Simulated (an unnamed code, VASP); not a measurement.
# Os (Osmium): VASP beside the unnamed code

Aim: how closely do two programs agree when they are given the same cell, functional and k mesh? The structure shown is the end of the unnamed-code relaxation below.

Method: plane waves, with VASP 6.6.1 beside it; LDA, in the unnamed code.

**1. Set-up**

Symmetry: P6_3/mmc, No. 194, hexagonal system. Conventional cell: a = 2.704 Å, b = 2.704 Å, c = 4.377 Å, α = 90.00°, β = 90.00°, γ = 120.00°. Nearest to Os lie 12 Os at 2.69 to 2.70 Å.

**2. The unnamed code: relaxation, LDA**

The unnamed code runs on its PAW soft_1 files.

This run makes the geometry at which the two programs are then compared.

File input.yaml:

```yaml
crystal:
  lattice:
    - [2.7091368925, 0.0, 0.0]
    - [-1.3545684462, 2.3461813712, 0.0]
    - [0.0, 0.0, 4.3766820539]
  atoms:
    - { symbol: Os, position: [0.3333333324, 0.6666666676, 0.25] }
    - { symbol: Os, position: [0.6666666676, 0.3333333324, 0.75] }
kpoints:
  mp_grid: { grid: [18, 18, 12] }
hamiltonian:
  xc: lda
  pseudopotentials: { kind: paw, paw: { folder: soft_1 }, xc_functional: pbe }
scf:
  occupations: { method: methfessel_paxton, width: 0.2 }
output:
  forces: true
  stress: true
  eigenvalues: true
relax:
  adjacent_minimum: "off"
  f_tol: 0.001
  max_steps: 60
  cell: { stress_tol: 0.01, fix: [c, angles] }
```

On the command line:

```bash
> dft run input.yaml --threads 4 --pin off --max-ram 10240MiB --backend cpu --events-out ev --progress --plain --runs-dir out
```

Numbers of over 12 decimals in the logs are rounded to 6 here.

The log of the run:

```text
Warning: crystal.symmetry: narrowed to the stabiliser of the fixed cell quantities (relax.cell.fix) — unitary ops 24 → 8. The narrowing is safe, since a smaller group never makes results wrong: the run goes on under it, on as many k-points as the starting group would need, or more. Excluded: 16 operations that would move a fixed cell quantity at a test strain (relax.cell.fix fixes c, alpha, beta, gamma). The cell can leave their symmetry as it relaxes.
Engine: dft, aarch64-unknown-linux-gnu
Pseudopotentials: kind: paw
Pseudopotential: Os, paw, valence charge 16, recommended cutoff 420 eV (normal), soft_1/Os.paw
Functional definition: SPW92
  exchange = slater_x
  correlation = pw_c
Crystal: 2 atoms, lattice volume = 27.819 Å³
Basis set: ecut = 420 eV, 549 PW (Γ)
Bands: 20, of which v1, the nominal top of the filled ones, is band 16 counted from 1 (15 counted from 0)
Symmetry: 8 space group operations
k-points: 637 of 3888
Non-local potential: Os, projectors of the file, l = 0: 3, l = 1: 2, l = 2: 2, l = 3: 1
PAW form: soft (Blöchl's): semilocal exchange-correlation on the pseudo side does not see the compensation charge
PAW frozen core: Os, regenerated for the run's functional, and the local potential with it (the file was generated under x = pbe(κ = 0.804, μ = 0.219515), c = pbe(β = 0.066725))
PAW one-centre angular grid: Os, 590 points (default); XC on 64 Gauss nodes
Initial density: superposition of atomic densities (chi_scale 0.1, normalization cell)
Initial wavefunctions: pseudopotential atomic-orbital guess
Functional: x = slater, c = lda
SCF iter   1: F=—  HF=-22239.379872 eV  |F-HF|=—  |Δ(HF+E_count)|=         —  Δρ=6.06e-2  dr2=8.57e-1  ethr=3.10e-3  ⟨swp⟩=4.7  Hψ=49439  notcnv=0
preconditioner: auto → none  [metal: Δε(μ)=0.014 eV  Ē_g=7.112 eV  σ=0.200 eV  W_gap=0.06  n_scr=8 (ndim 8)  ℏωp=28.2 eV  f_vac=0.000  D(μ)=1.15/eV (n_scr^D=8)  sad-step TF]
SCF iter   2: F=—  HF=-22239.139355 eV  |F-HF|=—  |Δ(HF+E_count)|=   2.41e-1  S|Δr|=    0.00e0  Δρ=3.41e-2  dr2=2.60e-1  ethr=2.68e-3  ⟨swp⟩=2.0  Hψ=20071  notcnv=0  defer=76
SCF iter   3: F=—  HF=-22239.043908 eV  |F-HF|=—  |Δ(HF+E_count)|=   9.54e-2  S|Δr|=    0.00e0  Δρ=1.79e-3  dr2=4.34e-4  ethr=8.13e-4  ⟨swp⟩=2.0  Hψ=19945  notcnv=0  defer=76
SCF iter   4: F=—  HF=-22239.043753 eV  |F-HF|=—  |Δ(HF+E_count)|=   1.55e-4  S|Δr|=    0.00e0  Δρ=2.46e-4  dr2=9.09e-6  ethr=1.36e-6  ⟨swp⟩=2.1  Hψ=21796  notcnv=0  defer=76
SCF iter   5: F=—  HF=-22239.043755 eV  |F-HF|=—  |Δ(HF+E_count)|=   1.83e-6  S|Δr|=    0.00e0  Δρ=5.21e-5  dr2=3.18e-7  ethr=2.84e-8  ⟨swp⟩=2.2  Hψ=19346  notcnv=0  defer=81
SCF iter   6: F=-22239.043755 eV  HF=-22239.043755 eV  |F-HF|=1.06e-8  |Δ(HF+E_count)|=   4.69e-8  S|Δr|=    0.00e0  Δρ=1.04e-5  dr2=1.90e-8  ethr=3.13e-10  ⟨swp⟩=5.4  Hψ=50275  notcnv=0
SCF 1 converged in 6 iterations: F = -22239.043755 eV  dr2 = 1.90e-8
  greatest PAW one-centre occupation: 1.000 electrons in one spin orbital (limit 2), on the Os atom at site 1 (counted from 0), in its partial waves of l = 0
relax step   1: F+E_penalty+E_count = -22239.04375530 eV  Δ(F+E_penalty+E_count) = +0.000e0 eV  max|allowed force component| = 1.960e-8 eV/Å  Δτ_max = 0.0000 Å  P = -6.800 GPa  Ω = 27.819 Å³  fix = [c, alpha, beta, gamma]  reactions: c -16.056 GPa; gamma +0.000 GPa/rad  (6 SCF iters, dr2 threshold 1.00e-7 eV, accepted)
[...]
relax step   2: F+E_penalty+E_count = -22239.04154558 eV  Δ(F+E_penalty+E_count) = +2.210e-3 eV  max|allowed force component| = 1.091e-7 eV/Å  Δτ_max = 0.0000 Å  P = -1.507 GPa  Ω = 27.481 Å³  energy of the carried Pulay correction = +1.985e-4 eV  fix = [c, alpha, beta, gamma]  (4 SCF iters, dr2 threshold 2.00e-7 eV, rejected (line search))
[...]
relax step   3: F+E_penalty+E_count = -22239.04458380 eV  Δ(F+E_penalty+E_count) = -8.285e-4 eV  max|allowed force component| = 5.976e-8 eV/Å  Δτ_max = 0.0000 Å  P = -5.125 GPa  Ω = 27.709 Å³  energy of the carried Pulay correction = +6.426e-5 eV  fix = [c, alpha, beta, gamma]  reactions: c -15.278 GPa; gamma -0.000 GPa/rad  (6 SCF iters, accepted)
[...]
relax step   4: F+E_penalty+E_count = -22239.04458562 eV  Δ(F+E_penalty+E_count) = -1.821e-6 eV  max|allowed force component| = 1.022e-9 eV/Å  Δτ_max = 0.0000 Å  P = -5.086 GPa  Ω = 27.706 Å³  energy of the carried Pulay correction = +6.571e-5 eV  fix = [c, alpha, beta, gamma]  reactions: c -15.260 GPa; gamma -0.000 GPa/rad  (2 SCF iters, dr2 threshold 5.78e-9 eV, accepted)
[...]
relax step   5: F+E_penalty+E_count = -22239.04451887 eV  Δ(F+E_penalty+E_count) = +6.675e-5 eV  max|allowed force component| = 2.789e-9 eV/Å  Δτ_max = 0.0000 Å  P = -5.085 GPa  Ω = 27.706 Å³  fix = [c, alpha, beta, gamma]  reactions: c -15.259 GPa; gamma -0.000 GPa/rad  stress off target by 1.18e-3 GPa on what of the cell is left free  SCF on the basis re-selected at this cell (its energy is not comparable with the rows above)  (4 SCF iters)
basis re-selected at this cell: Δ(F+E_penalty+E_count) = +6.675e-5 eV, ΔP = +0.001 GPa vs the last step (what re-selecting the basis moved, of the pressure what is left beyond the Pulay correction that the steps carried, after the strain that the cell walked since its last selection, with what the two solves' SCF thresholds leave and, on support functions, any second-order correction that the steps lacked; it is no m [...]
SCF converged after 4 iterations
Stability not checked: this state was not tested for a lower state beside it, because cold or Methfessel-Paxton smearing, or corrected tetrahedra, fill the levels in a way that the test cannot read (fill_not_monotonic; see scf.lower_state_search)
Free energy (F): -22239.044519 eV
Harris-Foulkes:  -22239.044519 eV  (|F-HF|=3.64e-12)
Internal energy: -22239.045041 eV  (E = F + TS)
E sigma→0 (E₀):  -22239.044649 eV
Entropy (-TS):   0.000522 eV (0.261 meV/atom)
Fermi energy:    25.945721 eV
--- Per-component energies (eV) ---
  E_band       = -132.718276
  E_kinetic    = 986.450871
  E_local      = -1817.033490  (includes V_loc(G=0)·N_el)
  E_nonlocal   = 405.728870
  E_hartree    = 648.441956
  E_xc         = -466.144415
  E_vxc        = -493.620148  (∫ρ·V_xc dr)
  E_paw        = -17564.285269  (= ΣΔE_a)
  E_vpaw       = -511.129126  (= ΣTr[D̂ρ^β])
  E_aug_tail   = 0.000841  (compensation charges beyond the density's cutoff)
  E_ewald      = -4432.930050
  E_core_change = 0.725646  (= ΣΔE_core)
  E_smearing   = 0.000522  (= −TS)
  E_closure    = 0.000000  (closes the sum)
  Σ components = -22239.044519   (vs F -22239.044519, Δ=0.00e0)
--- Forces (eV/Å), atoms counted from 1 ---
  atom   1  Os     0.00000000    -0.00000000     0.00000000
  atom   2  Os    -0.00000000     0.00000000    -0.00000000
  max |Σ_I F_I| component: 0.00e0 eV/Å
--- Stress (GPa, compression-positive) ---
        0.001176       0.000001       0.000000
        0.000001       0.001178      -0.000000
        0.000000      -0.000000     -15.258536
  P = ⅓ Tr σ = -5.0854 GPa (-50.854 kbar)
--- Band table (eV; the first three rows and the last of 637) ---
  k-point 0: bands = [... 12 lower, 22.8712, 23.6592, 23.6592, 24.5887, 24.5887, 25.7668, 27.6804, 27.6804]
  k-point 1: bands = [... 12 lower, 22.8279, 23.6090, 23.6090, 24.7054, 24.7054, 25.4803, 27.6858, 27.6858]
  k-point 2: bands = [... 12 lower, 22.7358, 23.4724, 23.4724, 24.7648, 25.0131, 25.0131, 27.6835, 27.6835]
  k-point 636: bands = [... 12 lower, 24.8293, 24.8293, 25.8366, 25.8366, 28.5409, 28.5409, 29.3273, 29.3273]
--- Relaxed structure (4 steps of the walk, 3 accepted, 1 SCFs on fresh bases) ---
  F+E_penalty+E_count = -22239.04451887 eV   max|allowed force component| = 2.789e-9 eV/Å   (the final SCF, on the basis selected at the relaxed cell)
  cell:  # Å, volume = 27.7065 Å³
    - [2.703663, -2.8809218509148304e-11, 0]
    - [-1.351832, 2.341441, 0]
    - [0, 0, 4.3766820539]
  atoms:
    - { symbol: Os, position: [0.333333, 0.666667, 0.250000] }
    - { symbol: Os, position: [0.666667, 0.333333, 0.750000] }
```

Elapsed: 20 s, on 4 threads of Arm Neoverse V1, shared host; peak memory 0.58 GiB.

**3. VASP: single point, LDA, pair 1**

The same cell, functional (in two slightly different forms), mesh and smearing now go to VASP, with its own data sets.

Lines of VASP's logs that name or quote its potential files are left out.

File INCAR:

```
SYSTEM = Os
PREC = Accurate
ENCUT = 600
EDIFF = 1E-06
NELM = 120
ISMEAR = 1
SIGMA = 0.2
LREAL = .FALSE.
ALGO = Normal
GGA = PW92
NBANDS = 14
LASPH = .TRUE.
LORBIT = 11
LWAVE = .FALSE.
LCHARG = .FALSE.
ISIF = 2
GGA_COMPAT = .FALSE.
KPAR = 2
```

File POSCAR:

```
Os
1.0
    2.7036634724      0.0000000000      0.0000000000
   -1.3518317362      2.3414412504      0.0000000000
    0.0000000000      0.0000000000      4.3766820539
Os
2
Direct
    0.3333333361      0.6666666695      0.2500000000
    0.6666666695      0.3333333361      0.7500000000
```

File KPOINTS:

```
Automatic mesh
0
Gamma
18 18 12
0 0 0
```

The projector-augmented-wave data sets are Os (LDA family, release 64).

On the command line:

```bash
> mpirun -np 2 vasp_std
```

The log of the run:

```text
[banner, memory and clock lines left out]
running    2 mpi-ranks, on    1 nodes
 distrk:  each k-point on    1 cores,    2 groups
 distr:  one band on    1 cores,    1 groups

 POSCAR found type information on POSCAR Os
 POSCAR found :  1 types and       2 ions
|                                                                             |
|               ----> ADVICE to this user running VASP <----                  |
|                                                                             |
|     You enforced a specific xc type in the INCAR file but a different       |
|     [... a line on the potential file left out ...]
|     I HOPE YOU KNOW WHAT YOU ARE DOING!                                     |
|                                                                             |

 LDA part: xc-table for (Slater(with rela. corr.)+PW92), standard interpolation
 POSCAR, INCAR and KPOINTS ok, starting setup
 FFT: planning ... GRIDC
 FFT: planning ... GRID_SOFT
 FFT: planning ... GRID
 WAVECAR not read
 entering main loop
       N       E                     dE             d eps       ncg     rms          rms(c)
DAV:   1     0.112006824523E+03    0.11201E+03   -0.82875E+03  7252   0.123E+03
DAV:   2    -0.208610247326E+02   -0.13287E+03   -0.11734E+03  7480   0.360E+02
DAV:   3    -0.268107423479E+02   -0.59497E+01   -0.56475E+01  9544   0.673E+01
DAV:   4    -0.268696189350E+02   -0.58877E-01   -0.58752E-01  7896   0.689E+00
DAV:   5    -0.268699282815E+02   -0.30935E-03   -0.30932E-03  9410   0.457E-01    0.332E+01
DAV:   6    -0.256238995772E+02    0.12460E+01   -0.11966E+00  8902   0.978E+00    0.146E+01
DAV:   7    -0.252891357321E+02    0.33476E+00   -0.70534E-01  9152   0.735E+00    0.863E-01
DAV:   8    -0.252805747893E+02    0.85609E-02   -0.69010E-03  7384   0.647E-01    0.349E-01
DAV:   9    -0.252785049327E+02    0.20699E-02   -0.14709E-03  8764   0.395E-01    0.521E-02
DAV:  10    -0.252785129951E+02   -0.80624E-05   -0.25061E-05  9004   0.396E-02    0.152E-02
DAV:  11    -0.252785052158E+02    0.77794E-05   -0.22396E-06  7468   0.181E-02    0.978E-04
DAV:  12    -0.252785051429E+02    0.72853E-07   -0.10240E-07  4256   0.272E-03
   1 F= -.25278505E+02 E0= -.25278649E+02  d E =0.432610E-03
```

From OUTCAR (step 3):

```text
ion  position               nearest neighbor table
   1  0.333  0.667  0.250-   2 2.69   2 2.69   2 2.69   2 2.69   2 2.69   2 2.69
   2  0.667  0.333  0.750-   1 2.69   1 2.69   1 2.69   1 2.69   1 2.69   1 2.69

  LATTYP: Found a hexagonal cell.
 ALAT       =     2.7036634724
 C/A-ratio  =     1.6187969023

 Subroutine GETGRP returns: Found 24 space group operations
 (whereof 12 operations were pure point group operations)

The static configuration has the point symmetry D_3d.
 The point group associated with its full space group is D_6h.

 Found    259 irreducible k-points:

   k-points           NKPTS =    259   k-points in BZ     NKDIM =    259   number of bands    NBANDS=     14

   dimension x,y,z NGX =    24 NGY =   24 NGZ =   36
   dimension x,y,z NGXF=    48 NGYF=   48 NGZF=   72

   ENCUT  =  600.0 eV  44.10 Ry    6.64 a.u.   5.40  5.40  8.74*2*pi/ulx,y,z

   NELECT =      16.0000    total number of electrons

 k-points in reciprocal lattice and weights: Automatic mesh
   0.00000000  0.00000000  0.00000000       0.000
   0.05555556  0.00000000  0.00000000       0.002
   0.11111111  0.00000000  0.00000000       0.002
   0.16666667  0.00000000  0.00000000       0.002
   0.22222222  0.00000000  0.00000000       0.002
   0.27777778  0.00000000  0.00000000       0.002
   0.33333333  0.00000000  0.00000000       0.002
   0.38888889  0.00000000  0.00000000       0.002
   0.44444444  0.00000000  0.00000000       0.002
[...]
0.33333333  0.27777778  0.50000000       0.003
   0.33333333  0.33333333  0.50000000       0.001

 average (electrostatic) potential at core
       1 -43.4090       2 -43.4090

 E-fermi :   9.5294

 k-point     1 :       0.0000    0.0000    0.0000
  band No.  band energies     occupation
    ...
      6       7.2413      2.00000
      7       7.2413      2.00000
      8       8.1665      2.00000
      9       8.1665      2.00000
     10       9.4095      1.83973
     11      11.2466     -0.00000
     12      11.2466     -0.00000
     13      18.4134      0.00000
     14      23.7859      0.00000

 k-point     2 :       0.0556    0.0000    0.0000
  band No.  band energies     occupation
    ...
      6       7.1589      2.00000
      7       7.3496      2.00000
      8       7.9931      2.00000
      9       8.0735      2.00000
     10       8.8387      2.00001
     11      11.3066     -0.00000
     12      12.0087     -0.00000
     13      18.3992      0.00000
     14      24.0587      0.00000

 k-point     3 :       0.1111    0.0000    0.0000
  band No.  band energies     occupation
    ...
      6       7.1312      2.00000
      7       7.2688      2.00000
      8       7.6697      2.00000
      9       7.8275      2.00000
     10       8.2851      2.00000
     11      11.4568     -0.00000
     12      13.3512     -0.00000
     13      18.3396      0.00000
     14      24.8017      0.00000

  Total        0.1167531      0.1167531     -2.5146569      0.0000000      0.0000000      0.0000000
  in kB        6.7514689      6.7514689   -145.4147369      0.0000000      0.0000000      0.0000000
  external PRESSURE =     -43.9705997 kB  Pullay stress =       0.0000000 kB

  energy-cutoff  :      600.00
  volume of cell :       27.71
      direct lattice vectors                 reciprocal lattice vectors
     2.703663472  0.000000000  0.000000000     0.369868517  0.213543688  0.000000000
    -1.351831736  2.341441250  0.000000000     0.000000000  0.427087376  0.000000000
     0.000000000  0.000000000  4.376682054     0.000000000  0.000000000  0.228483584

 POSITION                                       TOTAL-FORCE (eV/Angst)
 -----------------------------------------------------------------------------------
      0.00000      1.56096      1.09417         0.000000      0.000000      0.000000
      1.35183      0.78048      3.28251        -0.000000     -0.000000      0.000000
 -----------------------------------------------------------------------------------
    total drift:                               -0.000000     -0.000000      0.000000

  FREE ENERGIE OF THE ION-ELECTRON SYSTEM (eV)
  ---------------------------------------------------
  free  energy   TOTEN  =       -25.2785051429 eV

  energy  without entropy=      -25.2789377533  energy(sigma->0) =      -25.27864935

 total charge
# of ion       s       p       d       tot
------------------------------------------
    1        0.668   0.789   6.231   7.687
    2        0.668   0.789   6.231   7.687
--------------------------------------------------
tot          1.335   1.577  12.461  15.374

[... 3 further parts left out ...]
```

The run ends at a pressure of -4.40 GPa.

**4. Side by side**

Known differences besides the potentials themselves: the data sets hold 32 valence electrons in the unnamed code (on its PAW soft_1 files) and 16 in VASP; the cutoff is 420 eV in the unnamed code and 600 eV in VASP; VASP's log shows a relativistic correction to its local exchange, the unnamed code's none; the unnamed code's pressure holds a Pulay correction, VASP's none. Total energies have different zeros and are not compared.

The two programs side by side:

```
      quantity  unnamed  VASP  difference
pressure (GPa)   -5.09  -4.40       -0.69
```

**5. The unnamed code: relaxation, LDA**

This run makes the geometry at which the two programs are then compared. The cell compared in this pair holds 27.87 Å³, against 27.71 Å³ for the pair before.

The structure compared here is the end of the unnamed-code relaxation.

input.yaml: that of step 2 with these lines changed.

```diff
@@ -2,5 +2,5 @@
   lattice:
-    - [2.7091368925, 0.0, 0.0]
-    - [-1.3545684462, 2.3461813712, 0.0]
-    - [0.0, 0.0, 4.3766820539]
+    - [2.7036634724, 0.0, 0.0]
+    - [-1.3518317362, 2.3414412504, 0.0]
+    - [0.0, 0.0, 4.4195907015]
   atoms:
```

On the command line:

```bash
> dft run input.yaml --threads 4 --pin off --max-ram 10240MiB --backend cpu --events-out ev --progress --plain --runs-dir out
```

The log of the run:

```text
[...]
Crystal: 2 atoms, lattice volume = 27.978 Å³
Basis set: ecut = 420 eV, 549 PW (Γ)
Bands: 20, of which v1, the nominal top of the filled ones, is band 16 counted from 1 (15 counted from 0)
Symmetry: 8 space group operations
k-points: 637 of 3888
[...]
k-point 636: bands = [... 12 lower, 24.7038, 24.7038, 25.6549, 25.6549, 28.4034, 28.4034, 29.1037, 29.1037]
--- Relaxed structure (4 steps of the walk, 3 accepted, 1 SCFs on fresh bases) ---
[...]
cell:  # Å, volume = 27.8746 Å³
    - [2.698661, -3.0928748762455884e-19, 0.0]
    - [-1.349330, 2.337109, 0.0]
    - [0.0, 0.0, 4.4195907015]
  atoms:
    - { symbol: Os, position: [0.333333, 0.666667, 0.250000] }
    - { symbol: Os, position: [0.666667, 0.333333, 0.75] }
[key lines of the parts left out:]
SCF converged after 4 iterations
Free energy (F): -22239.012590 eV
Fermi energy:    25.758955 eV
P = ⅓ Tr σ = -7.4657 GPa (-74.657 kbar)
```

Run time: 20 s. Hardware: 4 threads of Arm Neoverse V1, shared host; peak memory 0.58 GiB.

**6. VASP: single point, LDA, pair 2**

The same cell, functional (in two slightly different forms), mesh and smearing now go to VASP, with its own data sets.

INCAR is that of step 3.

File POSCAR:

```
Os
1.0
    2.6986605081      0.0000000000      0.0000000000
   -1.3493302541      2.3371085562      0.0000000000
    0.0000000000      0.0000000000      4.4195907015
Os
2
Direct
    0.3333333364      0.6666666698      0.2500000000
    0.6666666698      0.3333333364      0.7500000000
```

KPOINTS is that of step 3.

On the command line:

```bash
> mpirun -np 2 vasp_std
```

The log of the run:

```text
[banner, memory and clock lines left out]
running    2 mpi-ranks, on    1 nodes
[...]
[... a notice as in an earlier step ...]

 LDA part: xc-table for (Slater(with rela. corr.)+PW92), standard interpolation
 POSCAR, INCAR and KPOINTS ok, starting setup
[...]
entering main loop
       N       E                     dE             d eps       ncg     rms          rms(c)
DAV:   1     0.109855639446E+03    0.10986E+03   -0.82834E+03  7252   0.123E+03
DAV:   2    -0.209098395851E+02   -0.13077E+03   -0.11577E+03  7446   0.358E+02
DAV:   3    -0.267841042252E+02   -0.58743E+01   -0.55811E+01  9400   0.667E+01
DAV:   4    -0.268454005463E+02   -0.61296E-01   -0.61074E-01  7990   0.696E+00
[...]
DAV:  10    -0.252475200723E+02   -0.84567E-05   -0.25268E-05  9004   0.399E-02    0.153E-02
DAV:  11    -0.252475120540E+02    0.80183E-05   -0.22750E-06  7628   0.182E-02    0.929E-04
DAV:  12    -0.252475119782E+02    0.75791E-07   -0.93821E-08  4304   0.264E-03
   1 F= -.25247512E+02 E0= -.25247432E+02  d E =-.239912E-03
```

[end of part 1 of 2]

[Lines on the potential files, build, host, timing and source positions are cut from VASP's logs without a mark.]

[Logs are printed without paths, hosts, clocks, repeated set-up lines and the standing remarks that a program may print on its own settings, such as how far it seeks lower states.]

[Hosts, paths, dates, database ids (printed as entryN), source tags and the programs' standing remarks are cut or masked in the printed files.]

[VASP runs that did not converge can be left out without a line of their own.]
